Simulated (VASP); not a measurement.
# Fe5SiB2 with rev-vdW-DF2: from relaxation to properties

Aim: relax Fe5SiB2 with rev-vdW-DF2, compute its properties on that cell and hold them against experiment. The steps: full relaxation (rev-vdW-DF2), second relaxation, single point with fields (rev-vdW-DF2), bands along the symmetry lines (rev-vdW-DF2), total and projected DOS (rev-vdW-DF2), field gradients at the nuclei (rev-vdW-DF2) and independent-particle dielectric function (rev-vdW-DF2). The start is a computed cell from the Materials Project.

Calculated with VASP 6.6.1; rev-vdW-DF2, spin-polarised from a ferromagnetic start; plane waves and PAW (Fe, Si, B).

The experiments to compare with:

“Magnetic and structural properties of ferromagnetic Fe5PB2 and Fe5SiB2 and effects of Co and Mn substitutions” (2015, arxiv:1509.02544) reports for Fe5SiB2, tetragonal Cr5B3 type, by powder XRD, Rietveld (solid-state reacted polycrystal, 20 K): lattice constant a (a at 20 K) 5.5412 ± 0.0001 Å [below the spin reorientation near 170 K]; lattice constant c (c at 20 K) 10.339 ± 0.0002 Å [below the spin reorientation near 170 K; c shows negative thermal expansion].

This is a report of a sequence of runs, with most program output left out.

## (1) The structure

Before any relaxation, the start is as follows. The structure is tetragonal, space group I4/mcm (No. 140). Conventional cell: a = 5.510 Å, b = 5.510 Å, c = 10.280 Å, α = 90.00°, β = 90.00°, γ = 90.00°. Nearest to Fe lie 3 B at 2.14 to 2.16 Å and 2 Si at 2.36 Å. Nearest to Fe lie 4 B at 2.20 Å and 8 Fe at 2.48 Å and 2 Si at 2.57 Å. Si has 10 Fe at 2.36 to 2.57 Å nearest. Nearest to B lie 1 B at 1.86 Å and 8 Fe at 2.14 to 2.20 Å. Farther neighbours are not listed.

Structure file:

```xyz
16
Lattice="-2.7548 2.7548 5.1398 2.7548 -2.7548 5.1398 2.7548 2.7548 -5.1398" Properties=species:S:1:pos:R:3 pbc="T T T"
Fe    0.9304    3.6851   -1.4000
Fe    1.8244   -0.9304    3.7397
Fe    1.8244    0.9304   -1.4000
Fe    0.9304    1.8244    3.7397
Fe    1.8244   -0.9304    6.5398
Fe    0.9304    3.6851    1.4000
Fe    0.9304    1.8244    6.5398
Fe    1.8244    0.9304    1.4000
Fe    0.0000    0.0000    5.1398
Fe    0.0000    0.0000    0.0000
Si    0.0000    0.0000    2.5699
Si    0.0000    0.0000    7.7097
B    -0.6587    2.0961    5.1398
B     3.4134    0.6587    0.0000
B     0.6587    2.0961    0.0000
B     2.0961    0.6587    5.1398
```

## (2) Full relaxation (rev-vdW-DF2)

The start need not lie at this functional's minimum. ISIF = 3 frees volume, shape and positions, and EDIFFG sets the threshold on forces and stress at which the search stops. rev-vdW-DF2 revises the exchange of vdW-DF2 for solids. LUSE_VDW switches on a nonlocal correlation term for dispersion.

INCAR reads:

```
SYSTEM = Fe5SiB2
PREC = Accurate
ENCUT = 420
EDIFF = 1E-06
NELM = 100
ISMEAR = 1
SIGMA = 0.2
LREAL = .FALSE.
ALGO = Normal
GGA = MK
AGGAC = 0
LUSE_VDW = .TRUE.
PARAM1 = 0.1234
PARAM2 = 0.711357
ZAB_VDW = -1.8867
LASPH = .TRUE.
NBANDS = 92
ISPIN = 2
MAGMOM = 3 3 3 3 3 3 3 3 3 3 0 0 0 0 0 0
LMAXMIX = 4
LORBIT = 11
LWAVE = .FALSE.
LCHARG = .FALSE.
KPAR = 8
IBRION = 2
NSW = 60
ISIF = 3
EDIFFG = -0.01
```

POSCAR reads:

```
Fe5SiB2
1.0
   -2.7547555000      2.7547555000      5.1397690000
    2.7547555000     -2.7547555000      5.1397690000
    2.7547555000      2.7547555000     -5.1397690000
Fe Si B
10 2 4
Direct
    0.5326680000      0.0326680000      0.8377270000
    0.1949410000      0.6949410000      0.1622730000
    0.0326680000      0.1949410000      0.5000000000
    0.6949410000      0.5326680000      0.5000000000
    0.4673320000      0.9673320000      0.1622730000
    0.8050590000      0.3050590000      0.8377270000
    0.9673320000      0.8050590000      0.5000000000
    0.3050590000      0.4673320000      0.5000000000
    0.5000000000      0.5000000000      0.0000000000
    0.0000000000      0.0000000000      0.0000000000
    0.2500000000      0.2500000000      0.0000000000
    0.7500000000      0.7500000000      0.0000000000
    0.8804470000      0.3804470000      0.2608940000
    0.1195530000      0.6195530000      0.7391060000
    0.3804470000      0.1195530000      0.5000000000
    0.6195530000      0.8804470000      0.5000000000
```

KPOINTS reads:

```
Automatic mesh
0
Gamma
6 6 6
0 0 0
```

PAW data sets: Fe, Si and B (PBE family, release 64).

Launch:

```bash
$ mpirun -np 8 vasp_std
```

It took 22 min on 8 MPI ranks of Intel Xeon 6975P-C (Granite Rapids), shared host; peak memory 10 GiB.

The magnetic state follows from one typed start and may not be the lowest. The PAW data sets were made with PBE, which is usual practice but a small mismatch for other functionals. The run keeps the 16 symmetry operations of its start, so it cannot find a distortion of lower symmetry.

The steps of the relaxation:

```tsv
step	energy less that of the first step (eV)	largest force (eV/Å)	pressure (GPa)	volume (Å³)
1	0.0000	0.0460	-4.50	156.02
2	-0.0007	0.1394	4.82	149.91
3	-0.0446	0.0867	-0.01	152.90
4	-0.0465	0.0486	-0.01	152.83
5	-0.0478	0.0551	-0.01	152.71
6	-0.0490	0.0221	0.03	152.65
7	-0.0493	0.0122	0.04	152.60
8	-0.0493	0.0093	0.04	152.60
```

```tsv
conventional cell, symmetrised	before	after	change
a (Å)	5.510	5.470	-0.7 %
b (Å)	5.510	5.470	-0.7 %
c (Å)	10.280	10.199	-0.8 %
volume (Å³/atom)	9.75	9.54	-2.2 %
```

The atoms that moved most (Å, as changes of fractional coordinates times the final cell):

```tsv
atom	dx	dy	dz	length
Fe7	-0.008	0.008	0.004	0.012
Fe4	-0.008	0.008	-0.004	0.012
Fe5	0.008	0.008	0.004	0.012
Fe2	0.008	0.008	-0.004	0.012
Fe3	0.008	-0.008	-0.004	0.012
Fe1	-0.008	-0.008	-0.004	0.012
Fe8	0.008	-0.008	0.004	0.012
Fe6	-0.008	-0.008	0.004	0.012
```

The relaxed structure:

```cif
data_structure
_symmetry_space_group_name_H-M 'P 1'
_symmetry_Int_Tables_number 1
_cell_length_a 6.4005
_cell_length_b 6.4005
_cell_length_c 6.4005
_cell_angle_alpha 129.401
_cell_angle_beta 129.401
_cell_angle_gamma 74.366
_cell_volume 152.60
loop_
_atom_site_label
_atom_site_type_symbol
_atom_site_fract_x
_atom_site_fract_y
_atom_site_fract_z
_atom_site_occupancy
Fe1 Fe 0.53083 0.03083 0.83475 1
Fe2 Fe 0.19608 0.69608 0.16525 1
Fe3 Fe 0.03083 0.19608 0.50000 1
Fe4 Fe 0.69608 0.53083 0.50000 1
Fe5 Fe 0.46917 0.96917 0.16525 1
Fe6 Fe 0.80392 0.30392 0.83475 1
Fe7 Fe 0.96917 0.80392 0.50000 1
Fe8 Fe 0.30392 0.46917 0.50000 1
Fe9 Fe 0.50000 0.50000 0.00000 1
Fe10 Fe 0.00000 0.00000 0.00000 1
Si11 Si 0.25000 0.25000 0.00000 1
Si12 Si 0.75000 0.75000 0.00000 1
B13 B 0.87890 0.37890 0.25779 1
B14 B 0.12110 0.62110 0.74221 1
B15 B 0.37890 0.12110 0.50000 1
B16 B 0.62110 0.87890 0.50000 1
```

Numbers from this step:

* electrons: 100
* bands: 92
* irreducible k-points: 30
* symmetry operations: 16
* free energy (TOTEN): -100.9678 eV
* energy at zero smearing: -100.9691 eV
* Fermi energy: 7.895 eV
* pressure: 0.03889 GPa
* moment of the cell, from the last line of the log: 15.61 μB
* metallic: yes
* SCF cycles over all ionic steps: 73

Spin moment in the PAW sphere by atom:

```tsv
atom	spin moment in the PAW sphere (μB)
Fe1	1.56
Fe2	1.56
Fe3	1.56
Fe4	1.56
Fe5	1.56
Fe6	1.56
Fe7	1.56
Fe8	1.56
Fe9	1.89
Fe10	1.89
Si11	-0.07
Si12	-0.07
B13	-0.10
B14	-0.10
B15	-0.10
B16	-0.10
```

It ends with a largest force of 0.009 eV/Å and a pressure of 0.04 GPa.

## (3) Second relaxation

A relaxation keeps the plane waves of the cell it began with, so it is repeated from the new cell, on a basis made for it.

INCAR is that of step 2.

POSCAR reads:

```
Fe5SiB2
1.0
   -2.7352438825      2.7352438825      5.0993441308
    2.7352438825     -2.7352438825      5.0993441308
    2.7352438825      2.7352438825     -5.0993441308
Fe Si B
10 2 4
Direct
    0.5308303156      0.0308303156      0.8347453457
    0.1960849699      0.6960849699      0.1652546543
    0.0308303156      0.1960849699      0.5000000000
    0.6960849699      0.5308303156      0.5000000000
    0.4691696844      0.9691696844      0.1652546543
    0.8039150301      0.3039150301      0.8347453457
    0.9691696844      0.8039150301      0.5000000000
    0.3039150301      0.4691696844      0.5000000000
    0.5000000000      0.5000000000      0.0000000000
    0.0000000000      0.0000000000      0.0000000000
    0.2500000000      0.2500000000      0.0000000000
    0.7500000000      0.7500000000      0.0000000000
    0.8788964707      0.3788964707      0.2577929414
    0.1211035293      0.6211035293      0.7422070586
    0.3788964707      0.1211035293      0.5000000000
    0.6211035293      0.8788964707      0.5000000000
```

KPOINTS is that of step 2.

Launch:

```bash
$ mpirun -np 8 vasp_std
```

It took 4.1 min on 8 MPI ranks; peak memory 10 GiB.

Little changed from the start: no atom moved by 0.005 Å and no cell edge by 0.1 %.

Numbers from this step:

```yaml
free_energy_toten: -100.9622 eV
energy_at_zero_smearing: -100.9636 eV
pressure: -0.06710 GPa
scf_cycles_over_all_ionic_steps: 17
```

It ends with a largest force of 0.010 eV/Å and a pressure of -0.07 GPa. The volume moved by under 0.01 %: the run met its threshold at the first step.

## (4) Single point with fields (rev-vdW-DF2)

A single point on the relaxed cell gives a clean self-consistent state, with density, ELF and potential written out.

Changes to INCAR since step 3:

```diff
@@ -22,7 +22,5 @@
 LWAVE = .FALSE.
-LCHARG = .FALSE.
-KPAR = 8
-IBRION = 2
-NSW = 60
-ISIF = 3
-EDIFFG = -0.01
+LCHARG = .TRUE.
+ISIF = 2
+LELF = .TRUE.
+LVHAR = .TRUE.
```

POSCAR is that of step 3.

KPOINTS is that of step 3.

Launch:

```bash
$ mpirun -np 8 vasp_std
```

Wall time 1.7 min (8 MPI ranks); peak memory 2.7 GiB.

With spin, VASP writes an ELF for each channel.

This step gave:

| Quantity | Value |
| --- | --- |
| SCF cycles | 17 |
| bands | 96 |
| pressure | -0.07708 GPa |

Valence electrons inside each PAW sphere by angular momentum. Sphere charges, by row:

```tsv
atom	s (e)	p (e)	d (e)	tot (e)
Fe1	0.44	0.618	6.455	7.513
Fe2	0.44	0.618	6.455	7.513
Fe3	0.44	0.618	6.455	7.513
Fe4	0.44	0.618	6.455	7.513
Fe5	0.44	0.618	6.455	7.513
Fe6	0.44	0.618	6.455	7.513
Fe7	0.44	0.618	6.455	7.513
Fe8	0.44	0.618	6.455	7.513
Fe9	0.49	0.72	6.427	7.637
Fe10	0.49	0.72	6.427	7.637
Si11	0.751	0.979	0	1.73
Si12	0.751	0.979	0	1.73
B13	0.697	1.184	0	1.881
B14	0.697	1.184	0	1.881
B15	0.697	1.184	0	1.881
B16	0.697	1.184	0	1.881
```

Spin density in the ab plane of the conventional cell at fractional z = 0.000, with atoms of Fe and B within 0.2 Å of it.

Ten even steps from '_' (0.0 e/Å³) to '@' (2.7 e/Å³), each cell a mean:
```
##--______________________..**
::..________________________::
______________________________
______________________________
______________________________
____________..::..____________
____________--##++..__________
__________..++@@##::__________
____________::==--..__________
______________..______________
______________________________
______________________________
______________________________
==::______________________..--
@@==______________________::##
```
Columns run along a (5.5 Å), rows up along b (5.5 Å), edges of the conventional cell, whose origin can differ from the input's. Atoms in or near the plane, at fractional coordinates: Fe at (0.50, 0.50), Fe at (0.00, 0.00), B at (0.38, 0.88), B at (0.62, 0.12), B at (0.12, 0.38), B at (0.88, 0.62).

ELF of up spins in the ab plane of the conventional cell at fractional z = 0.000, with atoms of Fe and B within 0.2 Å of it. It is the smooth field of the valence electrons, not physical close to the nuclei.

Ten even steps from '_' (0.00) to '@' (0.67), each cell a mean:
```
____--##%%++++@@@@####++--..__
..::==%%**....####++==------::
----==##%%====%%**----==**++==
**====++%%%%%%##++--==##%%%%%%
%%++----++**++==----**%%**==**
%%**==------::..::--**%%--__==
@@%%##**==::______::++%%**==##
@@####%%++::______..--**%%%%@@
##::::####--..____::--==++**%%
##::::##%%==--::--====----==##
%%####%%**==--++**####++----**
**##%%**==--==##%%##%%%%++--==
----====----++%%==..==%%**--::
__..----==++##%%++..==%%++::__
____::++##%%%%@@%%##%%##==..__
```
Columns run along a (5.5 Å), rows up along b (5.5 Å), edges of the conventional cell, whose origin can differ from the input's. Atoms in or near the plane, at fractional coordinates: Fe at (0.50, 0.50), Fe at (0.00, 0.00), B at (0.38, 0.88), B at (0.62, 0.12), B at (0.12, 0.38), B at (0.88, 0.62).

Valence density in the ab plane of the conventional cell at fractional z = 0.000, with atoms of Fe and B within 0.2 Å of it. It is the smooth field of the valence electrons, not physical close to the nuclei.

Ten steps, logarithmic in the rise over the least value, from '_' (0.3 e/Å³) to '@' (7.3 e/Å³), each cell a mean:
```
@@##==::----====--::::..::**%%
**++::--==::----::..____..--**
::....::--------::______..::::
::____..::----::..____::------
--..____..::::::::....------==
--::______::==**++--::----::--
----::....==##@@%%++::--==--==
--==----::==%%@@@@**::::------
==----==----**%%##==..__..::--
--------::::--====::..____..::
--==----::__..::::--::..____::
::--::::____..::--==--::..__..
==--..______..----------::::--
%%**--......::----------::++##
@@%%==::::------====--::--**@@
```
Columns run along a (5.5 Å), rows up along b (5.5 Å), edges of the conventional cell, whose origin can differ from the input's. Atoms in or near the plane, at fractional coordinates: Fe at (0.50, 0.50), Fe at (0.00, 0.00), B at (0.38, 0.88), B at (0.62, 0.12), B at (0.12, 0.38), B at (0.88, 0.62).

In this run the pressure is -0.08 GPa, small enough to go on.

## (5) Bands along the symmetry lines (rev-vdW-DF2)

Levels along the symmetry lines show where the bands peak and cross; KPOINTS_OPT computes them in the converged potential.

INCAR reads:

```
SYSTEM = Fe5SiB2
PREC = Accurate
ENCUT = 420
EDIFF = 1E-06
NELM = 100
ISMEAR = 1
SIGMA = 0.2
LREAL = .FALSE.
ALGO = Normal
GGA = MK
AGGAC = 0
LUSE_VDW = .TRUE.
PARAM1 = 0.1234
PARAM2 = 0.711357
ZAB_VDW = -1.8867
LASPH = .TRUE.
NBANDS = 104
ISPIN = 2
MAGMOM = 1.559 1.559 1.559 1.559 1.559 1.559 1.559 1.559 1.886 1.886 -0.071 -0.071 -0.103 -0.103 -0.103 -0.103
LMAXMIX = 4
LORBIT = 11
LWAVE = .FALSE.
LCHARG = .FALSE.
KPAR = 8
```

POSCAR is that of step 4.

KPOINTS is that of step 4.

KPOINTS_OPT reads:

```
Line mode
12
Line-mode
Reciprocal
  0.00000000   0.00000000   0.00000000 GAMMA
  0.50000000  -0.50000000   0.00000000 X

  0.50000000  -0.50000000   0.00000000 X
  0.50000000  -0.50000000   0.14385782 Y

  0.50000000  -0.50000000   0.14385782 Y
  0.32192891  -0.32192891   0.32192891 S

  0.32192891  -0.32192891   0.32192891 S
  0.00000000   0.00000000   0.00000000 GAMMA

  0.00000000   0.00000000   0.00000000 GAMMA
  0.50000000   0.50000000  -0.50000000 Z

  0.50000000   0.50000000  -0.50000000 Z
  0.67807109   0.32192891  -0.32192891 S1

  0.67807109   0.32192891  -0.32192891 S1
  0.50000000   0.00000000   0.00000000 N

  0.50000000   0.00000000   0.00000000 N
  0.75000000  -0.25000000  -0.25000000 P

  0.75000000  -0.25000000  -0.25000000 P
  0.85614218   0.14385782  -0.50000000 Y1

  0.85614218   0.14385782  -0.50000000 Y1
  0.50000000   0.50000000  -0.50000000 Z

  0.50000000  -0.50000000   0.00000000 X
  0.75000000  -0.25000000  -0.25000000 P
```

Launch:

```bash
$ mpirun -np 8 vasp_std
```

The job ended after 10 min (8 MPI ranks; peak memory 10 GiB).

Numbers from this step:

| Quantity | Value |
| --- | --- |
| SCF cycles | 22 |
| bands | 104 |
| pressure | -0.002990 GPa |

Spin up. Electronic bands along the path, in eV, zero at the Fermi level; # counts the bands kept:

```tsv
point	#53	#54	#55	#56	#57	#58	#59	#60
Γ	-0.80	-0.77	-0.49	-0.38	-0.09	0.48	0.48	0.61
0.45 of the way	-0.60	-0.60	-0.50	-0.14	0.14	0.57	0.63	0.71
X	-0.81	-0.48	-0.46	0.02	0.61	0.73	0.82	0.83
0.45 of the way	-0.79	-0.49	-0.42	0.01	0.49	0.76	0.77	0.81
Y	-0.58	-0.53	-0.22	-0.02	0.22	0.59	0.64	0.86
0.55 of the way	-0.61	-0.28	-0.10	-0.03	0.09	0.25	0.56	0.98
S	-0.63	-0.57	-0.07	-0.02	0.25	0.29	0.62	0.90
0.45 of the way	-0.71	-0.42	-0.17	-0.14	-0.05	0.13	0.35	0.96
Γ	-0.80	-0.77	-0.49	-0.38	-0.09	0.48	0.48	0.61
0.45 of the way	-0.63	-0.62	-0.29	-0.06	0.01	0.01	0.10	1.18
Z	-0.63	-0.47	-0.47	-0.44	0.29	0.33	0.60	1.78
0.55 of the way	-0.61	-0.57	-0.33	-0.20	0.09	0.32	0.95	1.15
S1	-0.63	-0.57	-0.07	-0.02	0.25	0.29	0.62	0.90
0.45 of the way	-0.71	-0.49	-0.16	0.01	0.23	0.53	0.57	0.82
N	-0.62	-0.62	-0.07	-0.07	0.28	0.28	1.01	1.01
0.55 of the way	-0.64	-0.64	-0.27	-0.27	0.60	0.60	1.15	1.15
P	-0.68	-0.68	-0.44	-0.44	0.90	0.90	1.28	1.28
0.55 of the way	-0.72	-0.56	-0.43	-0.20	0.62	0.75	0.88	1.10
Y1	-0.58	-0.53	-0.22	-0.02	0.22	0.59	0.64	0.86
0.45 of the way	-0.56	-0.39	-0.19	0.02	0.02	0.06	0.83	1.17
Z	-0.63	-0.47	-0.47	-0.44	0.29	0.33	0.60	1.78
jump to X	-0.81	-0.48	-0.46	0.02	0.61	0.73	0.82	0.83
0.45 of the way	-0.79	-0.54	-0.47	-0.19	0.77	0.77	0.89	1.18
P	-0.68	-0.68	-0.44	-0.44	0.90	0.90	1.28	1.28
```

Of the projections kept (Fe, Si, B), the largest for each band there; the rest of the weight can lie on other orbitals:

```tsv
point	#53	#54	#55	#56	#57	#58	#59	#60
Γ	Fe 1.00	Fe 0.96	Fe 0.91	Fe 0.97	Fe 0.94	Fe 0.94	Fe 0.94	Fe 0.88
X	Fe 0.99	Fe 1.00	Fe 0.99	Fe 0.94	Fe 0.78	Fe 0.87	Fe 0.89	Fe 0.77
Y	Fe 0.95	Fe 1.00	Fe 0.94	Fe 0.94	Fe 0.85	Fe 0.84	Fe 0.88	Fe 0.88
S	Fe 0.99	Fe 0.93	Fe 0.94	Fe 0.93	Fe 0.90	Fe 0.92	Fe 0.89	Fe 0.90
Γ	Fe 1.00	Fe 0.96	Fe 0.91	Fe 0.97	Fe 0.94	Fe 0.94	Fe 0.94	Fe 0.88
Z	Fe 0.92	Fe 1.00	Fe 1.00	Fe 1.00	Fe 0.91	Fe 0.90	Fe 0.74	Fe 0.81
```

Spin down. The electronic bands at the labelled points (eV, zero at the Fermi level; # counts the bands kept):

```tsv
point	#37	#38	#39	#40	#41	#42	#43	#44
Γ	-0.54	-0.14	-0.14	-0.05	0.09	0.30	0.32	0.32
0.45 of the way	-0.32	-0.29	-0.13	-0.01	0.08	0.19	0.24	0.27
X	-0.38	-0.21	0.01	0.11	0.18	0.19	0.25	0.26
0.45 of the way	-0.27	-0.23	-0.05	-0.02	0.18	0.21	0.25	0.41
Y	-0.30	-0.29	-0.15	-0.03	0.10	0.23	0.24	0.31
0.55 of the way	-0.39	-0.35	-0.24	-0.04	-0.03	0.08	0.14	0.25
S	-0.49	-0.29	-0.22	-0.16	-0.15	0.05	0.13	0.19
0.45 of the way	-0.35	-0.30	-0.10	-0.02	0.17	0.19	0.27	0.28
Γ	-0.54	-0.14	-0.14	-0.05	0.09	0.30	0.32	0.32
0.45 of the way	-0.76	-0.58	-0.35	-0.27	-0.27	0.28	0.28	0.31
Z	-0.87	-0.69	-0.45	-0.33	-0.25	-0.25	-0.04	-0.04
0.55 of the way	-0.50	-0.48	-0.38	-0.36	-0.35	-0.22	0.02	0.15
S1	-0.49	-0.29	-0.22	-0.16	-0.15	0.05	0.13	0.19
0.45 of the way	-0.42	-0.29	-0.12	-0.11	0.06	0.17	0.21	0.21
N	-0.23	-0.23	-0.10	-0.10	0.22	0.22	0.26	0.26
0.55 of the way	-0.23	-0.23	-0.04	-0.04	0.07	0.07	0.38	0.38
P	-0.30	-0.30	-0.08	-0.08	0.15	0.15	0.33	0.33
0.55 of the way	-0.32	-0.20	-0.07	-0.07	0.11	0.21	0.29	0.43
Y1	-0.30	-0.29	-0.15	-0.03	0.10	0.23	0.24	0.31
0.45 of the way	-0.45	-0.43	-0.29	-0.29	-0.16	-0.06	-0.06	0.17
Z	-0.87	-0.69	-0.45	-0.33	-0.25	-0.25	-0.04	-0.04
jump to X	-0.38	-0.21	0.01	0.11	0.18	0.19	0.25	0.26
0.45 of the way	-0.36	-0.23	-0.11	0.11	0.13	0.18	0.28	0.31
P	-0.30	-0.30	-0.08	-0.08	0.15	0.15	0.33	0.33
```

Of the projections kept (Fe, Si, B), the largest for each band there; the rest of the weight can lie on other orbitals:

```tsv
point	#37	#38	#39	#40	#41	#42	#43	#44
Γ	Fe 0.97	Fe 1.00	Fe 1.00	Fe 0.99	Fe 1.00	Fe 1.00	Fe 0.98	Fe 0.98
X	Fe 1.00	Fe 1.00	Fe 0.99	Fe 0.95	Fe 0.98	Fe 0.99	Fe 1.00	Fe 0.99
Y	Fe 1.00	Fe 0.97	Fe 0.98	Fe 0.99	Fe 0.98	Fe 1.00	Fe 1.00	Fe 0.99
S	Fe 0.99	Fe 0.97	Fe 0.98	Fe 0.97	Fe 0.99	Fe 1.00	Fe 0.98	Fe 0.99
Γ	Fe 0.97	Fe 1.00	Fe 1.00	Fe 0.99	Fe 1.00	Fe 1.00	Fe 0.98	Fe 0.98
Z	Fe 1.00	Fe 0.96	Fe 0.99	Fe 1.00	Fe 0.94	Fe 0.94	Fe 0.99	Fe 0.99
```

There is no gap at this level.

Spin up: of the bands kept, 2 cross the Fermi level on this path. Spin down: of the bands kept, 7 cross the Fermi level on this path.

[end of part 1 of 2]

[Lines on the potential files, build, host, timing and source positions are cut from VASP's logs without a mark.]

[Logs are printed without paths, hosts, clocks, repeated set-up lines and the standing remarks that a program may print on its own settings, such as how far it seeks lower states.]

[Hosts, paths, dates, database ids (printed as entryN), source tags and the programs' standing remarks are cut or masked in the printed files.]

[A measured line is paired with the nearest computed mode of its activity, which favours agreement.]

[In band tables of VASP the shares of atoms and orbitals are scaled to a sum of 1 inside the atoms' spheres.]
